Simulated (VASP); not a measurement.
# Mo2SeS3 in VASP: work function with PBE

Aim: the work function of Mo2SeS3 with PBE.

Program: VASP 6.6.1. These are calculated values, not measurements. Logs are shortened: lines on timing, memory, paths and dates and some standing lists are left out, and cuts for length are marked.

## (1) The cell of the first run

The cell holds a slab with vacuum, 12 atoms: a = 3.217 Å, b = 3.217 Å, c = 37.827 Å, α = 90.00°, β = 90.00°, γ = 120.00°.

## (2) Work function, PBE (the (0 0 1) slab of Mo2SeS3, cut from the database cell, not relaxed)

INCAR reads:

```
SYSTEM = Mo2SeS3
  PREC = Accurate
  ENCUT = 520
  EDIFF = 1E-6
  ISMEAR = 0
  SIGMA = 0.05
  LREAL = .False.
  LASPH = .True.
  NELM = 100
  ALGO = Fast
  ISIF = 2
  LWAVE = .False.
  LCHARG = .True.
  LDIPOL = .True.
  IDIPOL = 3
  DIPOL = 0.5 0.5 0.499
  GGA = PE
  LELF = .True.
  LVHAR = .True.
  LVACPOTAV = .True.
```

KPOINTS reads:

```
Automatic mesh
0
Gamma
  10 10 1
  0 0 0
```

POSCAR reads:

```
Mo2SeS3
1.0
    3.2172830351      0.0000000000      0.0000000000
   -1.6086415175      2.7862488396      0.0000000000
    0.0000000000      0.0000000000     37.8265758807
S Mo Se
6 4 2
Direct
    0.0000000000      0.0000000000      0.1982732993
    0.0000000000      0.0000000000      0.2797883638
    0.3333333300      0.6666666600      0.4556323122
    0.0000000000      0.0000000000      0.5443676878
    0.0000000000      0.0000000000      0.6258827523
    0.3333333300      0.6666666600      0.8017267007
    0.3333333300      0.6666666600      0.2390426991
    0.0000000000      0.0000000000      0.4152099689
    0.3333333300      0.6666666600      0.5851370876
    0.0000000000      0.0000000000      0.7613043574
    0.3333333300      0.6666666600      0.3701955864
    0.3333333300      0.6666666600      0.7162899750
```

Potentials or basis: VASP PAW PBE potentials, release 64 (S, Mo_sv, Se).

Command:

```sh
> cat potpaw_PBE.64/S/POTCAR potpaw_PBE.64/Mo_sv/POTCAR potpaw_PBE.64/Se/POTCAR > POTCAR
> mpirun -np 1 vasp_std > vasp.out
```

OUTCAR:

```text
SYSTEM = Mo2SeS3
   PREC = Accurate
   ENCUT = 520
   EDIFF = 1E-6
   ISMEAR = 0
   LREAL = .False.
   LASPH = .True.
   NELM = 100
   ISIF = 2
   GGA = PE

 ion  position               nearest neighbor table
   1  0.000  0.000  0.198-   7 2.41   7 2.41   7 2.41
   2  0.000  0.000  0.280-   7 2.41   7 2.41   7 2.41
   3  0.333  0.667  0.456-   8 2.41   8 2.41   8 2.41
   4  0.000  0.000  0.544-   9 2.41   9 2.41   9 2.41
   5  0.000  0.000  0.626-   9 2.41   9 2.41   9 2.41
   6  0.333  0.667  0.802-  10 2.41  10 2.41  10 2.41
   7  0.333  0.667  0.239-   2 2.41   2 2.41   2 2.41   1 2.41   1 2.41   1 2.41
   8  0.000  0.000  0.415-   3 2.41   3 2.41   3 2.41  11 2.52  11 2.52  11 2.52
   9  0.333  0.667  0.585-   5 2.41   5 2.41   5 2.41   4 2.41   4 2.41   4 2.41
  10  0.000  0.000  0.761-   6 2.41   6 2.41   6 2.41  12 2.52  12 2.52  12 2.52
  11  0.333  0.667  0.370-   8 2.52   8 2.52   8 2.52
  12  0.333  0.667  0.716-  10 2.52  10 2.52  10 2.52

  LATTYP: Found a hexagonal cell.
 ALAT       =     3.2172830351
 C/A-ratio  =    11.7573043677

  Lattice vectors:

 A1 = (   3.2172830351,   0.0000000000,   0.0000000000)
 A2 = (  -1.6086415175,   2.7862488396,   0.0000000000)
 A3 = (   0.0000000000,   0.0000000000,  37.8265758807)

Analysis of symmetry for initial positions (statically):
=====================================================================
 Subroutine PRICEL returns:
 Original cell was already a primitive cell.

 Routine SETGRP: Setting up the symmetry group for a
 hexagonal supercell.

 Subroutine GETGRP returns: Found  6 space group operations
 (whereof  6 operations were pure point group operations)
 out of a pool of 24 trial point group operations.

The static configuration has the point symmetry C_3v.

Analysis of symmetry for dynamics (positions and initial velocities):
=====================================================================
 Subroutine PRICEL returns:
 Original cell was already a primitive cell.

 Routine SETGRP: Setting up the symmetry group for a
 hexagonal supercell.

 Subroutine GETGRP returns: Found  6 space group operations
 (whereof  6 operations were pure point group operations)
 out of a pool of 24 trial point group operations.

The dynamic configuration has the point symmetry C_3v.

 Subroutine INISYM returns: Found  6 space group operations
 (whereof  6 operations are pure point group operations),
 and found     1 'primitive' translations

----------------------------------------------------------------------------------------

                                     Primitive cell

  volume of cell :     339.0831

  direct lattice vectors                    reciprocal lattice vectors
     3.217283035  0.000000000  0.000000000     0.310821270  0.179452744  0.000000000
    -1.608641517  2.786248840  0.000000000     0.000000000  0.358905488  0.000000000
     0.000000000  0.000000000 37.826575881     0.000000000  0.000000000  0.026436440

  length of vectors
     3.217283035  3.217283035 37.826575881     0.358905488  0.358905488  0.026436440

  position of ions in fractional coordinates (direct lattice)
     0.000000000  0.000000000  0.198273299
     0.000000000  0.000000000  0.279788364
     0.333333330  0.666666660  0.455632312
     0.000000000  0.000000000  0.544367688
     0.000000000  0.000000000  0.625882752
     0.333333330  0.666666660  0.801726701
     0.333333330  0.666666660  0.239042699
     0.000000000  0.000000000  0.415209969
     0.333333330  0.666666660  0.585137088
     0.000000000  0.000000000  0.761304357
     0.333333330  0.666666660  0.370195586
     0.333333330  0.666666660  0.716289975

  ion indices of the primitive-cell ions
   primitive index   ion index
                 1           1
                 2           2
                 3           3
                 4           4
                 5           5
                 6           6
                 7           7
                 8           8
                 9           9
                10          10
                11          11
                12          12

----------------------------------------------------------------------------------------

 KPOINTS: Automatic mesh

Automatic generation of k-mesh.
 Grid dimensions read from file:
 generate k-points for:   10   10    1

 Generating k-lattice:

  Cartesian coordinates                     Fractional coordinates (reciprocal lattice)
     0.031082127  0.017945274  0.000000000     0.100000000  0.000000000  0.000000000
     0.000000000  0.035890549  0.000000000     0.000000000  0.100000000  0.000000000
     0.000000000  0.000000000  0.026436440     0.000000000  0.000000000  1.000000000

  Length of vectors
     0.035890549  0.035890549  0.026436440

  Shift w.r.t. Gamma in fractional coordinates (k-lattice)
     0.000000000  0.000000000  0.000000000

 Subroutine IBZKPT returns following result:
 ===========================================

 Found     14 irreducible k-points:

 Following reciprocal coordinates:
            Coordinates               Weight
  0.000000  0.000000  0.000000      1.000000
  0.100000 -0.000000  0.000000      6.000000
  0.200000 -0.000000  0.000000      6.000000
  0.300000 -0.000000  0.000000      6.000000
  0.400000 -0.000000  0.000000      6.000000
  0.500000 -0.000000  0.000000      3.000000
  0.100000  0.100000  0.000000      6.000000
  0.200000  0.100000  0.000000     12.000000
  0.300000  0.100000  0.000000     12.000000
  0.400000  0.100000  0.000000     12.000000
  0.200000  0.200000  0.000000      6.000000
  0.300000  0.200000  0.000000     12.000000
  0.400000  0.200000  0.000000      6.000000
  0.300000  0.300000  0.000000      6.000000
   k-points           NKPTS =     14   k-points in BZ     NKDIM =     14   number of bands    NBANDS=     62
   number of dos      NEDOS =    301   number of ions     NIONS =     12
   total plane-waves  NPLWV = 165888
   dimension x,y,z NGX =    24 NGY =   24 NGZ =  288
   dimension x,y,z NGXF=    48 NGYF=   48 NGZF=  576
   ions per type =               6   4   2
   NGX,Y,Z   is equivalent  to a cutoff of  12.40, 12.40, 12.66 a.u.
   NGXF,Y,Z  is equivalent  to a cutoff of  24.80, 24.80, 25.31 a.u.
 SYSTEM =  Mo2SeS3
   PREC   = accura    normal or accurate (medium, high low for compatibility)
   ISTART =      0    job   : 0-new  1-cont  2-samecut
   ICHARG =      2    charge: 1-file 2-atom 10-const
   ISPIN  =      1    spin polarized calculation?
   LNONCOLLINEAR =      F non collinear calculations
   LSORBIT =      F    spin-orbit coupling
   LASPH  =      T    aspherical Exc in radial PAW
   ENCUT  =  520.0 eV  38.22 Ry    6.18 a.u.   5.98  5.98 70.33*2*pi/ulx,y,z
   NELM   =    100;   NELMIN=  2; NELMDL= -5     # of ELM steps
   EDIFF  = 0.1E-05   stopping-criterion for ELM
   LREAL  =      F    real-space projection
   EDIFFG = 0.1E-04   stopping-criterion for IOM
   NSW    =      0    number of steps for IOM
   IBRION =     -1    ionic relax: 0-MD 1-quasi-New 2-CG
   NFREE  =      0    steps in history (QN), initial steepest desc. (CG)
   ISIF   =      2    stress and relaxation
   ISYM   =      2    0-nonsym 1-usesym 2-fastsym
   POTIM  = 0.5000    time-step for ionic-motion
   TEBEG  =    0.0;   TEEND  =   0.0 temperature during run
   PSTRESS=    0.0 pullay stress
   NELECT =     104.0000    total number of electrons
   NUPDOWN=      -1.0000    fix difference up-down
   EMIN   =  10.00;   EMAX   =-10.00  energy-range for DOS
   EFERMI =   0.00;   METHOD = LEGACY
   ISMEAR =     0;   SIGMA  =   0.05  broadening in eV -4-tet -1-fermi 0-gaus
   EFERMI_NEDOS =   21; number of points for ismear=-14 and -15
   IALGO  =     68    algorithm
   IMIX   =      4    mixing-type and parameters
     AMIX     =   0.40;   BMIX     =  1.00
     AMIX_MAG =   1.60;   BMIX_MAG =  1.00
  volume/ion in A,a.u.               =      28.26       190.69
  Fermi-wavevector in a.u.,A,eV,Ry     =   1.104038  2.086329 16.584129  1.218899
  Thomas-Fermi vector in A             =   2.240505
   LORBIT       =      0    0 simple, 1 ext, 2 COOP (PROOUT), +10 PAW based schemes
   GGA     = PE    functional components
   LHFCALC =     F    Hartree Fock is set to
   AEXX    =    0.0000 exact exchange contribution
   IVDW    =     0    specifies the selected vdW correction
   LEPSILON=     F    determine dielectric tensor
   LRPA    =     F    only Hartree local field effects (RPA)
 non-spin polarized calculation
 RMM-DIIS sequential band-by-band and
 Gauss-broadening in eV      SIGMA  =   0.05
  energy-cutoff  :      520.00
  volume of cell :      339.08
 maximum number of plane-waves:      9224
 NGX is ok and might be reduce to    24
   NGX = 11   NGY = 11   NGZ =141

 number of electron     104.0000002 magnetization

 dipolmoment           0.000000      0.000000      0.065218 electrons x Angstroem

 Free energy of the ion-electron system (eV)
  ---------------------------------------------------
  ext. energy  EPLUGINS =         0.00000000
  ---------------------------------------------------
  free energy    TOTEN  =       -85.41323029 eV

  energy without entropy =      -85.41323022  energy(sigma->0) =      -85.41323025

 E-fermi :   3.0812     XC(G=0):  -7.4207

 val. band max:        2.9298829069   @ k =   0.0000   0.0000   0.0000
 cond. band min:       3.2461481865   @ k =   0.3000   0.3000   0.0000
 fundamental gap:      0.3162652795
 Fermi energy:         3.0812453282

 k-point     1 :       0.0000    0.0000    0.0000
  band No.  band energies     occupation
      1     -59.2999      2.00000
      2     -58.6425      2.00000
      3     -58.5585      2.00000
      4     -57.8992      2.00000
      5     -33.4199      2.00000
      6     -33.2572      2.00000
[... 54 lines left out ...]
     61       5.3085      0.00000
     62       5.7672      0.00000

 k-point     2 :       0.1000   -0.0000    0.0000
  band No.  band energies     occupation
      1     -59.2968      2.00000
      2     -58.6394      2.00000
      3     -58.5554      2.00000
      4     -57.8961      2.00000
      5     -33.4136      2.00000
      6     -33.2900      2.00000
[... 54 lines left out ...]
     61       5.5309      0.00000
     62       5.5674      0.00000

 k-point     3 :       0.2000   -0.0000    0.0000
  band No.  band energies     occupation
      1     -59.2887      2.00000
      2     -58.6312      2.00000
      3     -58.5473      2.00000
      4     -57.8880      2.00000
      5     -33.3969      2.00000
      6     -33.3749      2.00000
[... 704 lines left out ...]
     61       5.7449      0.00000
     62       5.9660      0.00000

 k-point    14 :       0.3000    0.3000    0.0000
  band No.  band energies     occupation
      1     -59.2639      2.00000
      2     -58.6064      2.00000
      3     -58.5224      2.00000
      4     -57.8631      2.00000
      5     -33.5240      2.00000
      6     -33.4489      2.00000
[... 54 lines left out ...]
     61       5.7805      0.00000
     62       6.0317      0.00000

------------------------ aborting loop because EDIFF is reached ----------------------------------------

  FORCE on cell =-STRESS in cart. coord.  units (eV):
  Direction    XX          YY          ZZ          XY          YZ          ZX
  --------------------------------------------------------------------------------------
  -------------------------------------------------------------------------------------
  Total        1.0549926      1.0549926      3.2171365      0.0000000     -0.0000000     -0.0000000
  in kB        4.9848695      4.9848695     15.2010598      0.0000000     -0.0000000     -0.0000000
  external PRESSURE =       8.3902663 kB  Pullay stress =       0.0000000 kB

 VOLUME and BASIS-vectors are now :
 -----------------------------------------------------------------------------
  energy-cutoff  :      520.00
  volume of cell :      339.08
      direct lattice vectors                 reciprocal lattice vectors
     3.217283035  0.000000000  0.000000000     0.310821270  0.179452744  0.000000000
    -1.608641517  2.786248840  0.000000000     0.000000000  0.358905488  0.000000000
     0.000000000  0.000000000 37.826575881     0.000000000  0.000000000  0.026436440

 POSITION                                       TOTAL-FORCE (eV/Angst)
 -----------------------------------------------------------------------------------
      0.00000      0.00000      7.50000        -0.000000     -0.000000     -0.174404
      0.00000      0.00000     10.58344        -0.000000     -0.000000      0.155444
      0.00000      1.85750     17.23501         0.000000     -0.000000      0.142171
      0.00000      0.00000     20.59157        -0.000000     -0.000000     -0.134286
      0.00000      0.00000     23.67500        -0.000000      0.000000      0.154756
      0.00000      1.85750     30.32658        -0.000000     -0.000000      0.183052
      0.00000      1.85750      9.04217        -0.000000      0.000000     -0.035970
      0.00000      0.00000     15.70597        -0.000000     -0.000000      0.078134
      0.00000      1.85750     22.13373        -0.000000     -0.000000     -0.019565
      0.00000      0.00000     28.79754         0.000000     -0.000000      0.093382
      0.00000      1.85750     14.00323         0.000000     -0.000000     -0.221161
      0.00000      1.85750     27.09480         0.000000     -0.000000     -0.221552
 -----------------------------------------------------------------------------------
    total drift:                                0.000000      0.000098      0.000015

  FREE ENERGIE OF THE ION-ELECTRON SYSTEM (eV)
  ---------------------------------------------------
  free  energy   TOTEN  =       -85.4132302850 eV

  energy  without entropy=      -85.4132302235  energy(sigma->0) =      -85.41323025

 vacuum level on the upper side and lower side of the slab         8.872         7.555
```

Run time: 7.9 min. Hardware: 1 thread of Intel Xeon Platinum 8488C (Sapphire Rapids), shared host; peak memory 0.54 GiB.

Results:

| Item | Value |
| --- | --- |
| Free energy | -85.4132 eV |
| Largest force | 0.222 eV/Å |
| Band gap on the k mesh | 0.32 eV, indirect (least direct gap 0.46 eV) |
| Ionisation potential of the upper face | 5.94 eV |

Forces in eV/Å, atoms in the order of the input:
```
S    0.000  0.000 -0.174
S    0.000  0.000  0.155
S    0.000  0.000  0.142
S    0.000  0.000 -0.134
S    0.000  0.000  0.155
S    0.000  0.000  0.183
Mo   0.000  0.000 -0.036
Mo   0.000  0.000  0.078
Mo   0.000  0.000 -0.020
Mo   0.000  0.000  0.093
Se   0.000  0.000 -0.221
Se   0.000  0.000 -0.222
```
